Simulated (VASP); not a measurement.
# Hf8AlO16 (a cell with a defect) in VASP: a series of runs

Runs on Hf8AlO16 (a cell with a defect). Level: PBE. Tasks: single point.

Everything below comes from runs of VASP 6.6.1. Logs are shortened: lines on timing, memory, paths and dates and some standing lists are left out, and cuts for length are marked.

## 1. The cell of the first run

The cell holds a defect, 25 atoms: a = 7.192 Å, b = 7.352 Å, c = 7.330 Å, α = 58.66°, β = 60.82°, γ = 60.52°.

## 2. Single point, PBE

Contents of INCAR:

```
SYSTEM = Hf8AlO16
PREC = Accurate
ENCUT = 520
EDIFF = 1E-6
ISMEAR = -1
SIGMA = 0.01
LREAL = .FALSE.
LASPH = .TRUE.
NELM = 120
ALGO = Normal
ISIF = 2
LWAVE = .FALSE.
LCHARG = .TRUE.
GGA = PE
LELF = .TRUE.
LVHAR = .TRUE.
NELECT = 178.0
NBANDS = 108
GGA_COMPAT = .FALSE.
```

Contents of KPOINTS:

```
regular mesh
0
G
  1 1 1
  0 0 0
```

Contents of POSCAR:

```
Hf8AlO16
1.0
    0.0000000000      5.0697034800      5.1017273300
    5.2943205200      0.0000000000      5.1017273300
    5.2943205200      5.0697034800      0.0000000000
Hf O Al
8 16 1
Direct
    0.2481866409      0.0087677032     -0.0000772584
    0.6794322804      0.5528568236      0.5814740084
    0.3174876342      0.4434860026      0.9669129281
    0.7829080489      0.9892058677      0.4801983685
    0.2282446537      0.0417205779      0.4657821299
    0.7328299335      0.5245843863      0.0244887175
    0.2468561695      0.4872106980      0.4775727866
    0.7510624957      1.0184470089      0.9321832866
    0.0311422091      0.3013142101      0.0634402457
    0.5275153037      0.8727543575      0.5275773701
    0.4153928807      0.4210073665      0.6680071686
    0.9053737527      0.9552507743      0.1569234845
    0.1420152858      0.3777314252      0.3130935799
    0.6055050117      0.8985963453      0.8391072874
    0.3299868450      0.6589111642      0.0979113563
    0.8669086024      0.1447662023      0.5934272987
    0.1488556564      0.8468380904      0.4026754166
    0.6615205085      0.3352883508      0.9175387070
    0.4141531271      0.0869369615      0.1203355290
    0.8898042167      0.5987539733      0.6718372149
    0.1883641531      0.1596013270      0.7045539471
    0.7001181209      0.6572684174      0.2349937685
    0.0461667648      0.7336173637      0.9052044582
    0.5785096068      0.2920414268      0.3319037967
    0.9708571977      0.6662071650      0.2066221211
```

Potentials or basis: VASP PAW PBE potentials, release 64 (Hf_pv, O, Al).

Run with:

```sh
$ cat potpaw_PBE.64/Hf_pv/POTCAR potpaw_PBE.64/O/POTCAR potpaw_PBE.64/Al/POTCAR > POTCAR
$ mpirun -np 1 vasp_gam > vasp.out
```

OUTCAR:

```text
SYSTEM = Hf8AlO16
   PREC = Accurate
   ENCUT = 520
   EDIFF = 1E-6
   ISMEAR = -1
   LREAL = .FALSE.
   LASPH = .TRUE.
   NELM = 120
   ISIF = 2
   GGA = PE
   NELECT = 178.0

 ion  position               nearest neighbor table
   1  0.248  0.009  1.000-  21 2.01   9 2.08  15 2.12  14 2.15  19 2.18  12 2.30  17 2.40  25 3.26
                             3 3.34   8 3.43   4 3.47   5 3.48   6 3.55   7 3.61   7 3.61   6 3.79
   2  0.679  0.553  0.581-  10 1.95  18 2.11  20 2.13  22 2.19  11 2.22  25 2.52  16 2.59   3 2.82
                             4 3.28   8 3.33   6 3.34   5 3.49   7 3.59   7 3.83
   3  0.317  0.443  0.967-  11 2.02  23 2.08  18 2.09  13 2.11  19 2.13  15 2.29   9 2.40  25 2.59
                             2 2.82   8 3.16   5 3.29   1 3.34   6 3.56   7 3.69   7 3.69   6 3.78
   4  0.783  0.989  0.480-  24 2.03  16 2.13  14 2.18  17 2.19  12 2.19  10 2.20  20 2.34  25 3.26
                             2 3.28   8 3.32   5 3.36   1 3.47   7 3.56   6 3.59   6 3.65   7 3.79
   5  0.228  0.042  0.466-  13 2.01  10 2.03  17 2.08  19 2.14  16 2.15  21 2.18  23 2.91   3 3.29
                             4 3.36   7 3.39   8 3.47   1 3.48   2 3.49   4 3.86   1 3.86
   6  0.733  0.525  0.024-   9 2.01  22 2.09  20 2.13  24 2.16  18 2.25  14 2.26  15 2.42  23 2.88
                             2 3.34  25 3.35   8 3.39   7 3.46   1 3.55   3 3.56   4 3.59   4 3.65
   7  0.247  0.487  0.478-  11 2.00  24 2.15  17 2.20  20 2.21  21 2.21  15 2.27  13 2.27  25 2.86
                             5 3.39   6 3.46   4 3.56   2 3.59   1 3.61   1 3.61   3 3.69   3 3.69
   8  0.751  0.018  0.932-  16 2.02  18 2.05  19 2.07  14 2.14  23 2.14  12 2.15  22 2.48  25 2.63
                             3 3.16   4 3.32   2 3.33   6 3.39   1 3.43   5 3.47   1 3.81
   9  0.031  0.301  0.063-   6 2.01   1 2.08   3 2.40
  10  0.528  0.873  0.528-   2 1.95   5 2.03   4 2.20
  11  0.415  0.421  0.668-   7 2.00   3 2.02   2 2.22
  12  0.905  0.955  0.157-  25 1.80   8 2.15   4 2.19   1 2.30
  13  0.142  0.378  0.313-  25 1.81   5 2.01   3 2.11   7 2.27
  14  0.606  0.899  0.839-   8 2.14   1 2.15   4 2.18   6 2.26
  15  0.330  0.659  0.098-   1 2.12   7 2.27  25 2.28   3 2.29   6 2.42
  16  0.867  0.145  0.593-   8 2.02   4 2.13   5 2.15   2 2.59
  17  0.149  0.847  0.403-   5 2.08   4 2.19   7 2.20   1 2.40
  18  0.662  0.335  0.918-   8 2.05   3 2.09   2 2.11   6 2.25
  19  0.414  0.087  0.120-   8 2.07   3 2.13   5 2.14   1 2.18
  20  0.890  0.599  0.672-   6 2.13   2 2.13   7 2.21   4 2.34
  21  0.188  0.160  0.705-   1 2.01   5 2.18   7 2.21
  22  0.700  0.657  0.235-  25 1.89   6 2.09   2 2.19   8 2.48
  23  0.046  0.734  0.905-  25 1.84   3 2.08   8 2.14   6 2.88   5 2.91
  24  0.579  0.292  0.332-   4 2.03   7 2.15   6 2.16
  25  0.971  0.666  0.207-  12 1.80  13 1.81  23 1.84  22 1.89  15 2.28   2 2.52   3 2.59   8 2.63
                             7 2.86   4 3.26   1 3.26   6 3.35

  LATTYP: Found a face centered orthorhombic cell.
 ALAT       =    10.1394069600
 B/A-ratio  =     1.0063167107
 C/A-ratio  =     1.0443057549

  Lattice vectors:

 A1 = (  -5.2943205200,   0.0000000000,  -5.1017273300)
 A2 = (  -5.2943205200,   5.0697034800,   0.0000000000)
 A3 = (   0.0000000000,   5.0697034800,  -5.1017273300)

Analysis of symmetry for initial positions (statically):
=====================================================================
 Subroutine PRICEL returns:
 Original cell was already a primitive cell.

 Routine SETGRP: Setting up the symmetry group for a
 face centered orthorhombic supercell.

 Subroutine GETGRP returns: Found  1 space group operations
 (whereof  1 operations were pure point group operations)
 out of a pool of  8 trial point group operations.

The static configuration has the point symmetry C_1 .

Analysis of symmetry for dynamics (positions and initial velocities):
=====================================================================
 Subroutine PRICEL returns:
 Original cell was already a primitive cell.

 Routine SETGRP: Setting up the symmetry group for a
 face centered orthorhombic supercell.

 Subroutine GETGRP returns: Found  1 space group operations
 (whereof  1 operations were pure point group operations)
 out of a pool of  8 trial point group operations.

The dynamic configuration has the point symmetry C_1 .

 Subroutine INISYM returns: Found  1 space group operations
 (whereof  1 operations are pure point group operations),
 and found     1 'primitive' translations

----------------------------------------------------------------------------------------

                                     Primitive cell

  volume of cell :     273.8672

  direct lattice vectors                    reciprocal lattice vectors
     0.000000000  5.069703480  5.101727330    -0.094440825  0.098625097  0.098006022
     5.294320520  0.000000000  5.101727330     0.094440825 -0.098625097  0.098006022
     5.294320520  5.069703480  0.000000000     0.094440825  0.098625097 -0.098006022

  length of vectors
     7.192323347  7.352377270  7.330192572     0.168080813  0.168080813  0.168080813

  position of ions in fractional coordinates (direct lattice)
     0.248186641  0.008767703  0.999922742
     0.679432280  0.552856824  0.581474008
     0.317487634  0.443486003  0.966912928
     0.782908049  0.989205868  0.480198368
     0.228244654  0.041720578  0.465782130
     0.732829933  0.524584386  0.024488717
[... 17 lines left out ...]
     0.578509607  0.292041427  0.331903797
     0.970857198  0.666207165  0.206622121

  ion indices of the primitive-cell ions
   primitive index   ion index
                 1           1
                 2           2
                 3           3
                 4           4
                 5           5
                 6           6
[... 17 lines left out ...]
                24          24
                25          25

----------------------------------------------------------------------------------------

 KPOINTS: regular mesh

Automatic generation of k-mesh.
 Grid dimensions read from file:
 generate k-points for:    1    1    1

 Generating k-lattice:

  Cartesian coordinates                     Fractional coordinates (reciprocal lattice)
    -0.094440825  0.098625097  0.098006022     1.000000000 -0.000000000  0.000000000
     0.094440825 -0.098625097  0.098006022    -0.000000000  1.000000000  0.000000000
     0.094440825  0.098625097 -0.098006022     0.000000000  0.000000000  1.000000000

  Length of vectors
     0.168080813  0.168080813  0.168080813

  Shift w.r.t. Gamma in fractional coordinates (k-lattice)
     0.000000000  0.000000000  0.000000000

 Subroutine IBZKPT returns following result:
 ===========================================

 Found      1 irreducible k-points:

 Following reciprocal coordinates:
            Coordinates               Weight
  0.000000  0.000000  0.000000      1.000000
   k-points           NKPTS =      1   k-points in BZ     NKDIM =      1   number of bands    NBANDS=    108
   number of dos      NEDOS =    301   number of ions     NIONS =     25
   total plane-waves  NPLWV = 169344
   dimension x,y,z NGX =    54 NGY =   56 NGZ =   56
   dimension x,y,z NGXF=   108 NGYF=  112 NGZF=  112
   ions per type =               8  16   1
   NGX,Y,Z   is equivalent  to a cutoff of  12.48, 12.66, 12.70 a.u.
   NGXF,Y,Z  is equivalent  to a cutoff of  24.96, 25.32, 25.40 a.u.
 SYSTEM =  Hf8AlO16
   PREC   = accura    normal or accurate (medium, high low for compatibility)
   ISTART =      0    job   : 0-new  1-cont  2-samecut
   ICHARG =      2    charge: 1-file 2-atom 10-const
   ISPIN  =      1    spin polarized calculation?
   LNONCOLLINEAR =      F non collinear calculations
   LSORBIT =      F    spin-orbit coupling
   LASPH  =      T    aspherical Exc in radial PAW
   ENCUT  =  520.0 eV  38.22 Ry    6.18 a.u.  13.37 13.67 13.63*2*pi/ulx,y,z
   NELM   =    120;   NELMIN=  2; NELMDL= -5     # of ELM steps
   EDIFF  = 0.1E-05   stopping-criterion for ELM
   LREAL  =      F    real-space projection
   EDIFFG = 0.1E-04   stopping-criterion for IOM
   NSW    =      0    number of steps for IOM
   IBRION =     -1    ionic relax: 0-MD 1-quasi-New 2-CG
   NFREE  =      0    steps in history (QN), initial steepest desc. (CG)
   ISIF   =      2    stress and relaxation
   ISYM   =      2    0-nonsym 1-usesym 2-fastsym
   POTIM  = 0.5000    time-step for ionic-motion
   TEBEG  =    0.0;   TEEND  =   0.0 temperature during run
   PSTRESS=    0.0 pullay stress
   NELECT =     178.0000    total number of electrons
   NUPDOWN=      -1.0000    fix difference up-down
   EMIN   =  10.00;   EMAX   =-10.00  energy-range for DOS
   EFERMI =   0.00;   METHOD = LEGACY
   ISMEAR =    -1;   SIGMA  =   0.01  broadening in eV -4-tet -1-fermi 0-gaus
   EFERMI_NEDOS =   21; number of points for ismear=-14 and -15
   IALGO  =     38    algorithm
   IMIX   =      4    mixing-type and parameters
     AMIX     =   0.40;   BMIX     =  1.00
     AMIX_MAG =   1.60;   BMIX_MAG =  1.00
  volume/ion in A,a.u.               =      10.95        73.93
  Fermi-wavevector in a.u.,A,eV,Ry     =   1.418082  2.679787 27.360743  2.010958
  Thomas-Fermi vector in A             =   2.539245
   LORBIT       =      0    0 simple, 1 ext, 2 COOP (PROOUT), +10 PAW based schemes
   GGA     = PE    functional components
   LHFCALC =     F    Hartree Fock is set to
   AEXX    =    0.0000 exact exchange contribution
   IVDW    =     0    specifies the selected vdW correction
   LEPSILON=     F    determine dielectric tensor
   LRPA    =     F    only Hartree local field effects (RPA)
 non-spin polarized calculation
  energy-cutoff  :      520.00
  volume of cell :      273.87
 maximum number of plane-waves:      3694
 NGX is ok and might be reduce to    54
   NGX = 27   NGY = 27   NGZ = 27

 number of electron     177.9999998 magnetization

 Free energy of the ion-electron system (eV)
  ---------------------------------------------------
  ext. energy  EPLUGINS =         0.00000000
  ---------------------------------------------------
  free energy    TOTEN  =      -247.97115871 eV

  energy without entropy =     -247.97115871  energy(sigma->0) =     -247.97115871

 E-fermi :   6.7104     XC(G=0): -11.7424

 val. band max:        6.3937277653   @ k =   0.0000   0.0000   0.0000
 cond. band min:       8.0607533960   @ k =   0.0000   0.0000   0.0000
 fundamental gap:      1.6670256307
 Fermi energy:         6.7103942707

 k-point     1 :       0.0000    0.0000    0.0000
  band No.  band energies     occupation
      1     -25.8265      2.00000
      2     -25.7904      2.00000
      3     -25.7626      2.00000
      4     -25.7197      2.00000
      5     -25.6760      2.00000
      6     -25.6087      2.00000
[... 93 lines left out ...]
    100       9.5568      0.00000
    101       9.6943      0.00000
 [bands above 101 left out]

------------------------ aborting loop because EDIFF is reached ----------------------------------------

  FORCE on cell =-STRESS in cart. coord.  units (eV):
  Direction    XX          YY          ZZ          XY          YZ          ZX
  --------------------------------------------------------------------------------------
  -------------------------------------------------------------------------------------
  Total       14.9554674      0.5690897      3.0043614     -1.9220168     -4.8587397     -4.5993257
  in kB       87.4924431      3.3292872     17.5761087    -11.2441788    -28.4245886    -26.9069656
  external PRESSURE =      36.1326130 kB  Pullay stress =       0.0000000 kB

 VOLUME and BASIS-vectors are now :
 -----------------------------------------------------------------------------
  energy-cutoff  :      520.00
  volume of cell :      273.87
      direct lattice vectors                 reciprocal lattice vectors
     0.000000000  5.069703480  5.101727330    -0.094440825  0.098625097  0.098006022
     5.294320520  0.000000000  5.101727330     0.094440825 -0.098625097  0.098006022
     5.294320520  5.069703480  0.000000000     0.094440825  0.098625097 -0.098006022

 POSITION                                       TOTAL-FORCE (eV/Angst)
 -----------------------------------------------------------------------------------
      5.34033      6.32754      1.31091         0.008664     -0.007333      0.025251
      6.00551      6.39242      6.28680         0.037286      0.061535     -0.023885
      7.46710      6.51153      3.88228        -0.076370      0.021691     -0.108302
      7.77950      6.40357      9.04084         0.037219     -0.018831     -0.060459
      2.68688      3.51851      1.37729         0.009489     -0.079426      0.054036
      2.90697      3.83938      6.41499         0.003227      0.104532     -0.016099
[... 17 lines left out ...]
      3.30337      4.61553      4.44131         0.019006      0.050764      0.043385
      4.62104      5.96947      8.35186         0.196791      0.090885      0.298504
 -----------------------------------------------------------------------------------
    total drift:                                0.000344      0.001082     -0.000514

  FREE ENERGIE OF THE ION-ELECTRON SYSTEM (eV)
  ---------------------------------------------------
  free  energy   TOTEN  =      -247.9711587141 eV

  energy  without entropy=     -247.9711587141  energy(sigma->0) =     -247.97115871
```

Run time: 94 s. Hardware: 1 thread of Intel Xeon (Emerald Rapids), shared host; peak memory 0.41 GiB.

Results:

```yaml
Free_energy: -247.9712 eV
Largest_force: 0.369 eV/Å
```

Forces in eV/Å, atoms in the order of the input:
```
Hf   0.009 -0.007  0.025
Hf   0.037  0.062 -0.024
Hf  -0.076  0.022 -0.108
Hf   0.037 -0.019 -0.060
Hf   0.009 -0.079  0.054
Hf   0.003  0.105 -0.016
Hf  -0.048  0.061 -0.118
Hf   0.007 -0.115 -0.030
O   -0.156 -0.081  0.016
O   -0.046  0.000 -0.052
O    0.067 -0.038  0.076
O    0.096 -0.086  0.083
O   -0.134  0.052 -0.043
O    0.029  0.035 -0.012
O    0.071 -0.023 -0.060
O   -0.072  0.072 -0.092
O    0.035 -0.039 -0.033
O   -0.018 -0.144 -0.069
O   -0.021 -0.047 -0.012
O    0.049  0.011 -0.060
O   -0.036  0.027  0.039
O   -0.080  0.073  0.092
O    0.022  0.017  0.062
O    0.019  0.051  0.043
Al   0.197  0.091  0.299
```

Caveat: the k points lie up to 1.06 Å⁻¹ apart, too coarse for converged energies, forces and pressures; the cell carries a net charge on a neutralising background, which shifts energy and pressure; the cell is charged against a uniform background, so pressure and absolute levels hang on convention; spin-orbit coupling is left out, which moves the levels of the heavy elements.

## 3. Single point, PBE

Contents of INCAR:

```
SYSTEM = Hf8AlO16
PREC     = Accurate       ! precision mode
ENCUT    = 520            ! plane-wave cutoff, eV
EDIFF    = 1E-6           ! SCF threshold, eV
ISMEAR   = -1             ! smearing method
SIGMA    = 0.01           ! smearing width, eV
LREAL    = .False.        ! projectors in reciprocal space
LASPH    = .True.         ! aspherical terms in the spheres
NELM     = 120            ! most SCF steps
ALGO     = Normal         ! electronic algorithm
ISIF     = 2              ! what is computed and relaxed
LWAVE    = .False.        ! write WAVECAR
LCHARG   = .False.        ! write CHGCAR
GGA      = PE             ! functional
NBANDS   = 108            ! bands
NELECT   = 178.0        
GGA_COMPAT= .False.
```

Contents of KPOINTS:

```
Automatic mesh
0
Gamma
  1 1 1
  0 0 0
```

Contents of POSCAR:

```
Hf8AlO16
1.0
    0.0000000000      5.0697034800      5.1017273300
    5.2943205200      0.0000000000      5.1017273300
    5.2943205200      5.0697034800      0.0000000000
Hf O Al
8 16 1
Direct
    0.2121310224      0.0136926889      0.0412386283
    0.7169154900      0.5387210005      0.5358778982
    0.2722602930      0.4954581182      0.9729665778
    0.7997767537      0.9560616949      0.4851632878
    0.2134062306      0.0220205028      0.4989679771
    0.6933797945      0.5681341171     -0.0332751132
    0.2799208652      0.4710336160      0.4764947743
    0.7464324022      1.0143300649      0.9598224180
    0.0318906659      0.3882774187     -0.0231856203
    0.5233293000      0.8478800077      0.5401676128
    0.4178153443      0.4595651409      0.6656563068
    0.9002550795      0.9482210130      0.1705406823
    0.0849718517      0.3913760287      0.3265778589
    0.5993800066      0.9042538617      0.8449498303
    0.3359882841      0.6531925705      0.1023570765
    0.8299905005      0.1677584325      0.6047306876
    0.1597782728      0.8072071580      0.4269580149
    0.6324983375      0.3645504405      0.9006090781
    0.3929327245      0.0972332209      0.1352015166
    0.8938117591      0.6004954641      0.6309411245
    0.1969296469      0.1718603488      0.7024184152
    0.7132470949      0.6223783824      0.2217669585
    0.0678955938      0.8023051663      0.8346642932
    0.6129303472      0.2962503479      0.3176643155
    0.9004571855      0.3173576051      0.2728512779
```

Potentials or basis: VASP PAW PBE potentials, release 64 (Hf_pv, O, Al).

Run with:

```sh
$ cat potpaw_PBE.64/Hf_pv/POTCAR potpaw_PBE.64/O/POTCAR potpaw_PBE.64/Al/POTCAR > POTCAR
$ mpirun -np 1 vasp_gam > vasp.out
```

Wall time 80 s (1 thread of Intel Xeon (Emerald Rapids), shared host); peak memory 0.41 GiB.

The run converged. Its results:

- Free energy: -248.7482 eV
- Largest force: 0.120 eV/Å

Forces on the atoms (eV/Å):
```
Hf   0.007  0.022 -0.028
Hf   0.095  0.020 -0.044
Hf  -0.042 -0.027  0.023
Hf  -0.073  0.007 -0.040
Hf  -0.001  0.034 -0.047
Hf  -0.009 -0.033 -0.004
Hf   0.068  0.016  0.042
Hf  -0.026 -0.048  0.042
O   -0.013 -0.003  0.017
O   -0.057 -0.015 -0.019
O    0.030 -0.020  0.025
O    0.042 -0.009  0.045
O   -0.047  0.034  0.020
O   -0.057  0.092 -0.008
O   -0.046  0.036  0.033
O    0.003  0.070 -0.015
O    0.015 -0.049  0.005
O    0.024 -0.053  0.022
O   -0.019 -0.035 -0.018
O    0.052 -0.102 -0.036
O   -0.018  0.005  0.044
O    0.008  0.023 -0.029
O    0.023  0.013  0.015
O    0.046  0.011 -0.031
Al  -0.005  0.011 -0.017
```

Levels at points of the mesh, in eV from the Fermi level:
```
           k point  band 86  band 87  band 88  band 89  band 90  band 91  band 92  band 93
(0.00, 0.00, 0.00)    -3.07    -2.90    -2.77    -0.26     1.64     1.81     2.03     2.04
```

Caveat: the k points lie up to 1.06 Å⁻¹ apart, too coarse for converged energies, forces and pressures; the cell carries a net charge on a neutralising background, which shifts energy and pressure; the cell is charged against a uniform background, so pressure and absolute levels hang on convention; spin-orbit coupling is left out, which moves the levels of the heavy elements.

(Part 1 of 2 ends here.)
